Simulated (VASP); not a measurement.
# RbBrF4 (I4/mcm) in VASP: single point with r2SCAN

Aim: the single point of RbBrF4 with r2SCAN.

All numbers are computed with VASP 6.6.1; they aren't measurements. Logs are shortened: lines on timing, memory, paths and dates and some standing lists are left out, and cuts for length are marked.

## 1. The cell of the first run

It takes space group I4/mcm (No. 140, tetragonal). Conventional cell: a = 6.434 Å, b = 6.434 Å, c = 11.639 Å, α = 90.00°, β = 90.00°, γ = 90.00°. Within 2.5 Å of Br (site symmetry mmm) lie 4 F at 1.92 Å. Within 2.5 Å of F (site symmetry m) lie 1 Br at 1.92 Å. Rb (site symmetry 4/m) has 8 F at 2.80 Å and 4 Br at 3.22 Å within 3.7 Å.

## 2. Single point, r2SCAN

POSCAR reads:

```
RbBrF4
1.0
    0.0000000000      6.4340020000      0.0000000000
    6.4340020000      0.0000000000      0.0000000000
    3.2170010000      3.2170010000     -5.8195750000
Br F Rb
2 8 2
Direct
    0.5000000000      0.0000000000      0.0000000000
    0.0000000000      0.5000000000      0.0000000000
    0.7652000000      0.2652000000      0.7676000000
    0.2652000000      0.4672000000      0.7676000000
    0.4672000000      0.9672000000      0.7676000000
    0.9672000000      0.7652000000      0.7676000000
    0.7348000000      0.5328000000      0.2324000000
    0.2348000000      0.7348000000      0.2324000000
    0.0328000000      0.2348000000      0.2324000000
    0.5328000000      0.0328000000      0.2324000000
    0.0000000000      0.0000000000      0.0000000000
    0.5000000000      0.5000000000      0.0000000000
```

INCAR.step1 reads:

```
  ALGO = Normal
  EDIFF = 1E-4
  ENCUT = 520
  GGA = PE
  ISMEAR = -1
  LASPH = True
  LCHARG = False
  LREAL = False
  LWAVE = True
  NBANDS = 56
  NELM = 80
  PREC = Accurate
  SIGMA = 0.0427
```

INCAR.step2 reads:

```
  ALGO = Normal
  EDIFF = 1E-6
  ENCUT = 520
  ISIF = 2
  ISMEAR = -1
  ISTART = 1
  LASPH = True
  LCHARG = False
  LMIXTAU = True
  LREAL = False
  LWAVE = False
  METAGGA = R2SCAN
  NBANDS = 56
  NELM = 80
  PREC = Accurate
  SIGMA = 0.0427
```

KPOINTS reads:

```
k-points
0
Gamma
  5 5 5
```

Potentials or basis: VASP PAW PBE potentials, release 64 (Br, F, Rb_sv).

Command:

```bash
> cat potpaw_PBE.64/Br/POTCAR potpaw_PBE.64/F/POTCAR potpaw_PBE.64/Rb_sv/POTCAR > POTCAR
> cp INCAR.step1 INCAR
> mpirun -np 1 vasp_std > vasp.out
> cp INCAR.step2 INCAR
> mpirun -np 1 vasp_std > vasp.out
```

OUTCAR:

```text
EDIFF = 1E-6
   ENCUT = 520
   ISIF = 2
   ISMEAR = -1
   ISTART = 1
   LASPH = True
   LREAL = False
   METAGGA = R2SCAN
   NELM = 80
   PREC = Accurate

 ion  position               nearest neighbor table
   1  0.500  0.000  0.000-   5 1.92  10 1.92   8 1.92   3 1.92  11 3.22  12 3.22  12 3.22  11 3.22

   2  0.000  0.500  0.000-   4 1.92   6 1.92   7 1.92   9 1.92  11 3.22  12 3.22  11 3.22  12 3.22

   3  0.765  0.265  0.768-   1 1.92  11 2.80  12 2.80
   4  0.265  0.467  0.768-   2 1.92  11 2.80  12 2.80
   5  0.467  0.967  0.768-   1 1.92  11 2.80  12 2.80
   6  0.967  0.765  0.768-   2 1.92  11 2.80  12 2.80
   7  0.735  0.533  0.232-   2 1.92  11 2.80  12 2.80
   8  0.235  0.735  0.232-   1 1.92  11 2.80  12 2.80
   9  0.033  0.235  0.232-   2 1.92  11 2.80  12 2.80
  10  0.533  0.033  0.232-   1 1.92  11 2.80  12 2.80
  11  0.000  0.000  0.000-   3 2.80   4 2.80   5 2.80   6 2.80   7 2.80   8 2.80   9 2.80  10 2.80
                             1 3.22   2 3.22   2 3.22   1 3.22  12 4.55  12 4.55  12 4.55  12 4.55
  12  0.500  0.500  0.000-   3 2.80   4 2.80   5 2.80   6 2.80   7 2.80   8 2.80   9 2.80  10 2.80
                             1 3.22   2 3.22   1 3.22   2 3.22  11 4.55  11 4.55  11 4.55  11 4.55

  LATTYP: Found a body centered tetragonal cell.
 ALAT       =     6.4340020000
 C/A-ratio  =     1.8090062763

  Lattice vectors:

 A1 = (  -3.2170010000,   3.2170010000,   5.8195750000)
 A2 = (   3.2170010000,  -3.2170010000,   5.8195750000)
 A3 = (   3.2170010000,   3.2170010000,  -5.8195750000)

Analysis of symmetry for initial positions (statically):
=====================================================================
 Subroutine PRICEL returns:
 Original cell was already a primitive cell.

 Routine SETGRP: Setting up the symmetry group for a
 body centered tetragonal supercell.

 Subroutine GETGRP returns: Found 16 space group operations
 (whereof  8 operations were pure point group operations)
 out of a pool of 16 trial point group operations.

The static configuration has the point symmetry C_4h.
 The point group associated with its full space group is D_4h.

Analysis of symmetry for dynamics (positions and initial velocities):
=====================================================================
 Subroutine PRICEL returns:
 Original cell was already a primitive cell.

 Routine SETGRP: Setting up the symmetry group for a
 body centered tetragonal supercell.

 Subroutine GETGRP returns: Found 16 space group operations
 (whereof  8 operations were pure point group operations)
 out of a pool of 16 trial point group operations.

The dynamic configuration has the point symmetry C_4h.
 The point group associated with its full space group is D_4h.

 Subroutine INISYM returns: Found 16 space group operations
 (whereof  8 operations are pure point group operations),
 and found     1 'primitive' translations

----------------------------------------------------------------------------------------

                                     Primitive cell

  volume of cell :     240.9093

  direct lattice vectors                    reciprocal lattice vectors
     0.000000000  6.434002000  0.000000000     0.000000000  0.155424260  0.085916927
     6.434002000  0.000000000  0.000000000     0.155424260  0.000000000  0.085916927
     3.217001000  3.217001000 -5.819575000     0.000000000  0.000000000 -0.171833854

  length of vectors
     6.434002000  6.434002000  7.386856168     0.177590594  0.177590594  0.171833854

  position of ions in fractional coordinates (direct lattice)
     0.500000000  0.000000000  0.000000000
     0.000000000  0.500000000  0.000000000
     0.765200000  0.265200000  0.767600000
     0.265200000  0.467200000  0.767600000
     0.467200000  0.967200000  0.767600000
     0.967200000  0.765200000  0.767600000
     0.734800000  0.532800000  0.232400000
     0.234800000  0.734800000  0.232400000
     0.032800000  0.234800000  0.232400000
     0.532800000  0.032800000  0.232400000
     0.000000000  0.000000000  0.000000000
     0.500000000  0.500000000  0.000000000

  ion indices of the primitive-cell ions
   primitive index   ion index
                 1           1
                 2           2
                 3           3
                 4           4
                 5           5
                 6           6
                 7           7
                 8           8
                 9           9
                10          10
                11          11
                12          12

----------------------------------------------------------------------------------------

 KPOINTS: k-points

Automatic generation of k-mesh.
 Grid dimensions read from file:
 generate k-points for:    5    5    5

 Generating k-lattice:

  Cartesian coordinates                     Fractional coordinates (reciprocal lattice)
     0.000000000  0.031084852  0.017183385     0.200000000  0.000000000  0.000000000
     0.031084852  0.000000000  0.017183385     0.000000000  0.200000000  0.000000000
     0.000000000  0.000000000 -0.034366771     0.000000000  0.000000000  0.200000000

  Length of vectors
     0.035518119  0.035518119  0.034366771

  Shift w.r.t. Gamma in fractional coordinates (k-lattice)
     0.000000000  0.000000000  0.000000000

 Subroutine IBZKPT returns following result:
 ===========================================

 Found     18 irreducible k-points:

 Following reciprocal coordinates:
            Coordinates               Weight
  0.000000  0.000000  0.000000      1.000000
  0.200000  0.000000  0.000000      8.000000
  0.400000  0.000000  0.000000      8.000000
  0.200000  0.200000  0.000000      8.000000
  0.400000  0.200000  0.000000     16.000000
 -0.400000  0.200000 -0.000000     16.000000
[... 10 lines left out ...]
  0.000000  0.000000  0.400000      2.000000
 -0.200000  0.000000  0.400000      4.000000
   k-points           NKPTS =     18   k-points in BZ     NKDIM =     18   number of bands    NBANDS=     56
   number of dos      NEDOS =    301   number of ions     NIONS =     12
   total plane-waves  NPLWV = 129024
   dimension x,y,z NGX =    48 NGY =   48 NGZ =   56
   dimension x,y,z NGXF=    96 NGYF=   96 NGZF=  112
   ions per type =               2   8   2
   NGX,Y,Z   is equivalent  to a cutoff of  12.40, 12.40, 12.60 a.u.
   NGXF,Y,Z  is equivalent  to a cutoff of  24.81, 24.81, 25.21 a.u.
 SYSTEM =  unknown system
   PREC   = accura    normal or accurate (medium, high low for compatibility)
   ISTART =      1    job   : 0-new  1-cont  2-samecut
   ICHARG =      0    charge: 1-file 2-atom 10-const
   ISPIN  =      1    spin polarized calculation?
   LNONCOLLINEAR =      F non collinear calculations
   LSORBIT =      F    spin-orbit coupling
   LASPH  =      T    aspherical Exc in radial PAW
   ENCUT  =  520.0 eV  38.22 Ry    6.18 a.u.  11.96 11.96 13.73*2*pi/ulx,y,z
   NELM   =     80;   NELMIN=  2; NELMDL=  0     # of ELM steps
   EDIFF  = 0.1E-05   stopping-criterion for ELM
   LREAL  =      F    real-space projection
   EDIFFG = 0.1E-04   stopping-criterion for IOM
   NSW    =      0    number of steps for IOM
   IBRION =     -1    ionic relax: 0-MD 1-quasi-New 2-CG
   NFREE  =      0    steps in history (QN), initial steepest desc. (CG)
   ISIF   =      2    stress and relaxation
   ISYM   =      2    0-nonsym 1-usesym 2-fastsym
   POTIM  = 0.5000    time-step for ionic-motion
   TEBEG  =    0.0;   TEEND  =   0.0 temperature during run
   PSTRESS=    0.0 pullay stress
   NELECT =      88.0000    total number of electrons
   NUPDOWN=      -1.0000    fix difference up-down
   EMIN   =  10.00;   EMAX   =-10.00  energy-range for DOS
   EFERMI =   0.00;   METHOD = LEGACY
   ISMEAR =    -1;   SIGMA  =   0.04  broadening in eV -4-tet -1-fermi 0-gaus
   EFERMI_NEDOS =   21; number of points for ismear=-14 and -15
   IALGO  =     38    algorithm
   IMIX   =      4    mixing-type and parameters
     AMIX     =   0.40;   BMIX     =  1.00
     AMIX_MAG =   1.60;   BMIX_MAG =  1.00
  volume/ion in A,a.u.               =      20.08       135.48
  Fermi-wavevector in a.u.,A,eV,Ry     =   1.170266  2.211482 18.633478  1.369522
  Thomas-Fermi vector in A             =   2.306727
   LORBIT       =      0    0 simple, 1 ext, 2 COOP (PROOUT), +10 PAW based schemes
   METAGGA = R2SCAN    functional components
   LHFCALC =     F    Hartree Fock is set to
   AEXX    =    0.0000 exact exchange contribution
   IVDW    =     0    specifies the selected vdW correction
   LEPSILON=     F    determine dielectric tensor
   LRPA    =     F    only Hartree local field effects (RPA)
 non-spin polarized calculation
  energy-cutoff  :      520.00
  volume of cell :      240.91
 maximum number of plane-waves:      6504
   NGX = 23   NGY = 23   NGZ = 27

 number of electron      87.9999969 magnetization

 Free energy of the ion-electron system (eV)
  ---------------------------------------------------
  ext. energy  EPLUGINS =         0.00000000
  ---------------------------------------------------
  free energy    TOTEN  =       -98.14208352 eV

  energy without entropy =      -98.14208352  energy(sigma->0) =      -98.14208352

 E-fermi :  -1.8965     XC(G=0):  -8.1153

 val. band max:       -2.9918055708   @ k =   0.0000   0.0000   0.4000
 cond. band min:       1.2327797098   @ k =   0.0000   0.0000   0.4000
 fundamental gap:      4.2245852805
 Fermi energy:        -1.8965337614

 k-point     1 :       0.0000    0.0000    0.0000
  band No.  band energies     occupation
      1     -27.2288      2.00000
      2     -26.9272      2.00000
      3     -26.4463      2.00000
      4     -26.2137      2.00000
      5     -25.6520      2.00000
      6     -25.6520      2.00000
[... 1051 lines left out ...]
     55       8.4118      0.00000
     56       8.4919      0.00000

------------------------ aborting loop because EDIFF is reached ----------------------------------------

  FORCE on cell =-STRESS in cart. coord.  units (eV):
  Direction    XX          YY          ZZ          XY          YZ          ZX
  --------------------------------------------------------------------------------------
  -------------------------------------------------------------------------------------
  Total        7.1581406      7.1581406     -2.5335884      0.0000000      0.0000000      0.0000000
  in kB       47.6055028     47.6055028    -16.8497317      0.0000000      0.0000000      0.0000000
  external PRESSURE =      26.1204246 kB  Pullay stress =       0.0000000 kB

 VOLUME and BASIS-vectors are now :
 -----------------------------------------------------------------------------
  energy-cutoff  :      520.00
  volume of cell :      240.91
      direct lattice vectors                 reciprocal lattice vectors
     0.000000000  6.434002000  0.000000000     0.000000000  0.155424260  0.085916927
     6.434002000  0.000000000  0.000000000     0.155424260  0.000000000  0.085916927
     3.217001000  3.217001000 -5.819575000     0.000000000  0.000000000 -0.171833854

 POSITION                                       TOTAL-FORCE (eV/Angst)
 -----------------------------------------------------------------------------------
      0.00000      3.21700      0.00000         0.000000      0.000000      0.000000
      3.21700      0.00000      0.00000         0.000000      0.000000      0.000000
      4.17567      7.39267     -4.46711        -0.018442     -0.018442     -0.158695
      5.47534      4.17567     -4.46711         0.018442     -0.018442     -0.158695
      8.69234      5.47534     -4.46711         0.018442      0.018442     -0.158695
      7.39267      8.69234     -4.46711        -0.018442      0.018442     -0.158695
      4.17567      5.47534     -1.35247        -0.018442      0.018442      0.158695
      5.47534      2.25833     -1.35247         0.018442      0.018442      0.158695
      2.25833      0.95867     -1.35247         0.018442     -0.018442      0.158695
      0.95867      4.17567     -1.35247        -0.018442     -0.018442      0.158695
      0.00000      0.00000      0.00000         0.000000      0.000000      0.000000
      3.21700      3.21700      0.00000         0.000000      0.000000      0.000000
 -----------------------------------------------------------------------------------
    total drift:                                0.000000      0.000000     -0.000000

  FREE ENERGIE OF THE ION-ELECTRON SYSTEM (eV)
  ---------------------------------------------------
  free  energy   TOTEN  =       -98.1420835209 eV

  energy  without entropy=      -98.1420835209  energy(sigma->0) =      -98.14208352
```

It took 12 min on 1 thread of Intel Xeon Platinum 8259CL at 2.50GHz (Skylake/Cascade Lake), shared host; peak memory 0.5 GiB.

What came out:

```
Free energy            : -98.1421 eV
Pressure               : 2.6 GPa
Largest force          : 0.161 eV/Å
Band gap on the k mesh : 4.22 eV
```

Forces in eV/Å, atoms in the order of the input:
```
Br   0.000  0.000  0.000
Br   0.000  0.000  0.000
F   -0.018 -0.018 -0.159
F    0.018 -0.018 -0.159
F    0.018  0.018 -0.159
F   -0.018  0.018 -0.159
F   -0.018  0.018  0.159
F    0.018  0.018  0.159
F    0.018 -0.018  0.159
F   -0.018 -0.018  0.159
Rb   0.000  0.000  0.000
Rb   0.000  0.000  0.000
```

Caveat: the stress differs along the axes, from -2 to 5 GPa; the PAW data sets were made with another functional, which shifts forces and pressure a little. r2SCAN opens gaps a little over a GGA but as a rule still falls short of measured ones.
